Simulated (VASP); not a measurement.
# YSe (Fm-3m) in VASP: single point with PBEsol

Aim: the single point of YSe with PBEsol.

Program: VASP 6.6.1. These are calculated values, not measurements. Logs are shortened: lines on timing, memory, paths and dates and some standing lists are left out, and cuts for length are marked.

### 1 The cell of the first run

Symmetry: Fm-3m, No. 225, cubic system. The conventional cell has a = 5.691 Å, b = 5.691 Å, c = 5.691 Å, α = 90.00°, β = 90.00°, γ = 90.00°. Y (site symmetry m-3m) has 6 Se at 2.85 Å within 3.7 Å. Se (site symmetry m-3m) has 6 Y at 2.85 Å within 3.7 Å.

### 2 Single point, PBEsol

File INCAR:

```
  PREC = Accurate
  ENCUT = 500
  EDIFF = 1E-6
  ISMEAR = -1
  SIGMA = 0.1
  LREAL = F
  LASPH = T
  NELM = 120
  ALGO = Normal
  ISIF = 2
  LWAVE = F
  LCHARG = T
  GGA = PS
  LELF = T
  LVHAR = T
  NBANDS = 16
  GGA_COMPAT = F
```

File KPOINTS:

```
Automatic mesh
0
Gamma
  12 12 12
```

File POSCAR:

```
YSe
1.0
    2.8455388233      2.8455388233      0.0000000000
   -2.8455388233      2.8455388233      0.0000000000
    0.0000000000      2.8455388233      2.8455388233
Y Se
1 1
Direct
    0.5000000000      0.5000000000      0.0000000000
    0.0000000000      0.0000000000      0.0000000000
```

Potentials or basis: VASP PAW PBE potentials, release 64 (Y_sv, Se).

Run with:

```sh
> cat potpaw_PBE.64/Y_sv/POTCAR potpaw_PBE.64/Se/POTCAR > POTCAR
> mpirun -np 1 vasp_std > vasp.out
```

OUTCAR:

```text
PREC = Accurate
   ENCUT = 500
   EDIFF = 1E-6
   ISMEAR = -1
   LREAL = F
   LASPH = T
   NELM = 120
   ISIF = 2
   GGA = PS

 ion  position               nearest neighbor table
   1  0.500  0.500  0.000-   2 2.85   2 2.85   2 2.85   2 2.85   2 2.85   2 2.85
   2  0.000  0.000  0.000-   1 2.85   1 2.85   1 2.85   1 2.85   1 2.85   1 2.85

  LATTYP: Found a face centered cubic cell.
 ALAT       =     5.6910776466

  Lattice vectors:

 A1 = (   0.0000000000,   2.8455388233,   2.8455388233)
 A2 = (   2.8455388233,   0.0000000000,   2.8455388233)
 A3 = (   2.8455388233,   2.8455388233,   0.0000000000)

Analysis of symmetry for initial positions (statically):
=====================================================================
 Subroutine PRICEL returns:
 Original cell was already a primitive cell.

 Routine SETGRP: Setting up the symmetry group for a
 face centered cubic supercell.

 Subroutine GETGRP returns: Found 48 space group operations
 (whereof 48 operations were pure point group operations)
 out of a pool of 48 trial point group operations.

The static configuration has the point symmetry O_h .

Analysis of symmetry for dynamics (positions and initial velocities):
=====================================================================
 Subroutine PRICEL returns:
 Original cell was already a primitive cell.

 Routine SETGRP: Setting up the symmetry group for a
 face centered cubic supercell.

 Subroutine GETGRP returns: Found 48 space group operations
 (whereof 48 operations were pure point group operations)
 out of a pool of 48 trial point group operations.

The dynamic configuration has the point symmetry O_h .

 Subroutine INISYM returns: Found 48 space group operations
 (whereof 48 operations are pure point group operations),
 and found     1 'primitive' translations

----------------------------------------------------------------------------------------

                                     Primitive cell

  volume of cell :      46.0812

  direct lattice vectors                    reciprocal lattice vectors
     2.845538823  2.845538823  0.000000000     0.175713645  0.175713645 -0.175713645
    -2.845538823  2.845538823  0.000000000    -0.175713645  0.175713645 -0.175713645
     0.000000000  2.845538823  2.845538823     0.000000000  0.000000000  0.351427291

  length of vectors
     4.024199596  4.024199596  4.024199596     0.304344962  0.304344962  0.351427291

  position of ions in fractional coordinates (direct lattice)
     0.500000000  0.500000000  0.000000000
     0.000000000  0.000000000  0.000000000

  ion indices of the primitive-cell ions
   primitive index   ion index
                 1           1
                 2           2

----------------------------------------------------------------------------------------

 KPOINTS: Automatic mesh

Automatic generation of k-mesh.
 Grid dimensions read from file:
 generate k-points for:   12   12   12

 Generating k-lattice:

  Cartesian coordinates                     Fractional coordinates (reciprocal lattice)
     0.014642804  0.014642804 -0.014642804     0.083333333  0.000000000  0.000000000
    -0.014642804  0.014642804 -0.014642804     0.000000000  0.083333333  0.000000000
     0.000000000  0.000000000  0.029285608     0.000000000  0.000000000  0.083333333

  Length of vectors
     0.025362080  0.025362080  0.029285608

  Shift w.r.t. Gamma in fractional coordinates (k-lattice)
     0.000000000  0.000000000  0.000000000

 Subroutine IBZKPT returns following result:
 ===========================================

 Found     72 irreducible k-points:

 Following reciprocal coordinates:
            Coordinates               Weight
  0.000000  0.000000  0.000000      1.000000
  0.083333  0.000000  0.000000      8.000000
  0.166667  0.000000  0.000000      8.000000
  0.250000  0.000000  0.000000      8.000000
  0.333333  0.000000  0.000000      8.000000
  0.416667  0.000000  0.000000      8.000000
[... 16 lines left out ...]
  0.500000  0.166667  0.000000     24.000000
 -0.416667  0.166667  0.000000     24.000000
 [... further k-points ...]
   k-points           NKPTS =     72   k-points in BZ     NKDIM =     72   number of bands    NBANDS=     16
   number of dos      NEDOS =    301   number of ions     NIONS =      2
   total plane-waves  NPLWV =  27000
   dimension x,y,z NGX =    30 NGY =   30 NGZ =   30
   dimension x,y,z NGXF=    60 NGYF=   60 NGZF=   60
   ions per type =               1   1
   NGX,Y,Z   is equivalent  to a cutoff of  12.39, 12.39, 12.39 a.u.
   NGXF,Y,Z  is equivalent  to a cutoff of  24.79, 24.79, 24.79 a.u.
 SYSTEM =  unknown system
   PREC   = accura    normal or accurate (medium, high low for compatibility)
   ISTART =      0    job   : 0-new  1-cont  2-samecut
   ICHARG =      2    charge: 1-file 2-atom 10-const
   ISPIN  =      1    spin polarized calculation?
   LNONCOLLINEAR =      F non collinear calculations
   LSORBIT =      F    spin-orbit coupling
   LASPH  =      T    aspherical Exc in radial PAW
   ENCUT  =  500.0 eV  36.75 Ry    6.06 a.u.   7.34  7.34  7.34*2*pi/ulx,y,z
   NELM   =    120;   NELMIN=  2; NELMDL= -5     # of ELM steps
   EDIFF  = 0.1E-05   stopping-criterion for ELM
   LREAL  =      F    real-space projection
   EDIFFG = 0.1E-04   stopping-criterion for IOM
   NSW    =      0    number of steps for IOM
   IBRION =     -1    ionic relax: 0-MD 1-quasi-New 2-CG
   NFREE  =      0    steps in history (QN), initial steepest desc. (CG)
   ISIF   =      2    stress and relaxation
   ISYM   =      2    0-nonsym 1-usesym 2-fastsym
   POTIM  = 0.5000    time-step for ionic-motion
   TEBEG  =    0.0;   TEEND  =   0.0 temperature during run
   PSTRESS=    0.0 pullay stress
   NELECT =      17.0000    total number of electrons
   NUPDOWN=      -1.0000    fix difference up-down
   EMIN   =  10.00;   EMAX   =-10.00  energy-range for DOS
   EFERMI =   0.00;   METHOD = LEGACY
   ISMEAR =    -1;   SIGMA  =   0.10  broadening in eV -4-tet -1-fermi 0-gaus
   EFERMI_NEDOS =   21; number of points for ismear=-14 and -15
   IALGO  =     38    algorithm
   IMIX   =      4    mixing-type and parameters
     AMIX     =   0.40;   BMIX     =  1.00
     AMIX_MAG =   1.60;   BMIX_MAG =  1.00
  volume/ion in A,a.u.               =      23.04       155.49
  Fermi-wavevector in a.u.,A,eV,Ry     =   1.174131  2.218786 18.756775  1.378584
  Thomas-Fermi vector in A             =   2.310533
   LORBIT       =      0    0 simple, 1 ext, 2 COOP (PROOUT), +10 PAW based schemes
   GGA     = PS    functional components
   LHFCALC =     F    Hartree Fock is set to
   AEXX    =    0.0000 exact exchange contribution
   IVDW    =     0    specifies the selected vdW correction
   LEPSILON=     F    determine dielectric tensor
   LRPA    =     F    only Hartree local field effects (RPA)
 non-spin polarized calculation
  energy-cutoff  :      500.00
  volume of cell :       46.08
 maximum number of plane-waves:      1211
 NGX is ok and might be reduce to    30
   NGX = 15   NGY = 15   NGZ = 15

 number of electron      17.0000002 magnetization

 Free energy of the ion-electron system (eV)
  ---------------------------------------------------
  ext. energy  EPLUGINS =         0.00000000
  ---------------------------------------------------
  free energy    TOTEN  =       -14.40419908 eV

  energy without entropy =      -14.37526136  energy(sigma->0) =      -14.38973022

 E-fermi :   6.0404     XC(G=0): -10.4580

 val. band max:        6.0324992934   @ k =   0.1667   0.0000   0.0000
 cond. band min:       6.1533888540   @ k =   0.2500   0.2500   0.0833
 fundamental gap:      0.1208895607
 Fermi energy:         6.0403771750

 k-point     1 :       0.0000    0.0000    0.0000
  band No.  band energies     occupation
      1     -37.4232      2.00000
      2     -17.4162      2.00000
      3     -17.4162      2.00000
      4     -17.4162      2.00000
      5      -9.1801      2.00000
      6       3.0724      2.00000
[... 8 lines left out ...]
     15      12.1957      0.00000
     16      18.3173      0.00000

 k-point     2 :       0.0833    0.0000    0.0000
  band No.  band energies     occupation
      1     -37.4219      2.00000
      2     -17.4391      2.00000
      3     -17.4176      2.00000
      4     -17.4176      2.00000
      5      -9.1109      2.00000
      6       2.5830      2.00000
[... 8 lines left out ...]
     15      12.4927      0.00000
     16      17.3191      0.00000

 k-point     3 :       0.1667    0.0000    0.0000
  band No.  band energies     occupation
      1     -37.4185      2.00000
      2     -17.5005      2.00000
      3     -17.4212      2.00000
      4     -17.4212      2.00000
      5      -8.9179      2.00000
      6       1.6175      2.00000
[... 8 lines left out ...]
     15      13.2055      0.00000
     16      15.9738      0.00000

 k-point     4 :       0.2500    0.0000    0.0000
  band No.  band energies     occupation
      1     -37.4139      2.00000
      2     -17.5819      2.00000
      3     -17.4261      2.00000
      4     -17.4261      2.00000
      5      -8.6429      2.00000
      6       0.6412      2.00000
[... 8 lines left out ...]
     15      13.4619      0.00000
     16      15.1507      0.00000
[... 324 lines left out ...]
 k-point    22 :       0.4167    0.1667    0.0000
  band No.  band energies     occupation
      1     -37.4028      2.00000
      2     -17.6977      2.00000
      3     -17.4855      2.00000
      4     -17.4460      2.00000
      5      -8.1309      2.00000
      6      -0.5167      2.00000
[... 8 lines left out ...]
     15      12.9280      0.00000
     16      13.3793      0.00000

 k-point    23 :       0.5000    0.1667    0.0000
  band No.  band energies     occupation
      1     -37.4031      2.00000
      2     -17.6932      2.00000
      3     -17.4756      2.00000
      4     -17.4535      2.00000
      5      -8.1682      2.00000
      6      -0.4379      2.00000
[... 8 lines left out ...]
     15      12.2447      0.00000
     16      13.3723      0.00000

 k-point    24 :      -0.4167    0.1667    0.0000
  band No.  band energies     occupation
      1     -37.4055      2.00000
      2     -17.6594      2.00000
      3     -17.4630      2.00000
      4     -17.4567      2.00000
      5      -8.3094      2.00000
      6      -0.1766      2.00000
[... 8 lines left out ...]
     15      12.5419      0.00000
     16      13.5705      0.00000

 [... further k-points ...]

------------------------ aborting loop because EDIFF is reached ----------------------------------------

  FORCE on cell =-STRESS in cart. coord.  units (eV):
  Direction    XX          YY          ZZ          XY          YZ          ZX
  --------------------------------------------------------------------------------------
  -------------------------------------------------------------------------------------
  Total        0.0171096      0.0171096      0.0171096      0.0000000      0.0000000      0.0000000
  in kB        0.5948782      0.5948782      0.5948782      0.0000000      0.0000000      0.0000000
  external PRESSURE =       0.5948782 kB  Pullay stress =       0.0000000 kB

 VOLUME and BASIS-vectors are now :
 -----------------------------------------------------------------------------
  energy-cutoff  :      500.00
  volume of cell :       46.08
      direct lattice vectors                 reciprocal lattice vectors
     2.845538823  2.845538823  0.000000000     0.175713645  0.175713645 -0.175713645
    -2.845538823  2.845538823  0.000000000    -0.175713645  0.175713645 -0.175713645
     0.000000000  2.845538823  2.845538823     0.000000000  0.000000000  0.351427291

 POSITION                                       TOTAL-FORCE (eV/Angst)
 -----------------------------------------------------------------------------------
      0.00000      2.84554      0.00000         0.000000      0.000000      0.000000
      0.00000      0.00000      0.00000         0.000000     -0.000000      0.000000
 -----------------------------------------------------------------------------------
    total drift:                               -0.000000      0.000000      0.000000

  FREE ENERGIE OF THE ION-ELECTRON SYSTEM (eV)
  ---------------------------------------------------
  free  energy   TOTEN  =       -14.4041990789 eV

  energy  without entropy=      -14.3752613620  energy(sigma->0) =      -14.38973022
```

Wall time 59 s (1 thread of Intel Xeon 8481C, shared host); peak memory 0.22 GiB.

Results:

```
Free energy            : -14.4042 eV
Pressure               : 0.1 GPa
Band gap on the k mesh : zero (an odd number of electrons rules out a gap without spin polarisation)
```

Levels at points of the mesh, in eV from the Fermi level:
```csv
k point,band 7,band 8,band 9,band 10,band 11,band 12
"(0.00, 0.00, 0.00)",-2.97,-2.97,-0.23,-0.23,-0.23,0.58
"(0.50, 0.00, 0.00)",-4.91,-4.91,1.74,2.37,2.37,2.46
"(0.50, 0.50, 0.00)",-3.85,-3.85,-2.22,1.72,2.56,3.29
```

Caveat: the PAW data sets were made with another functional, which shifts forces and pressure a little; an odd number of electrons without spin polarisation forces a metal; a magnetic or distorted state may lie lower.

The gap in the log of VASP goes by the Fermi energy; the results here count the filled bands.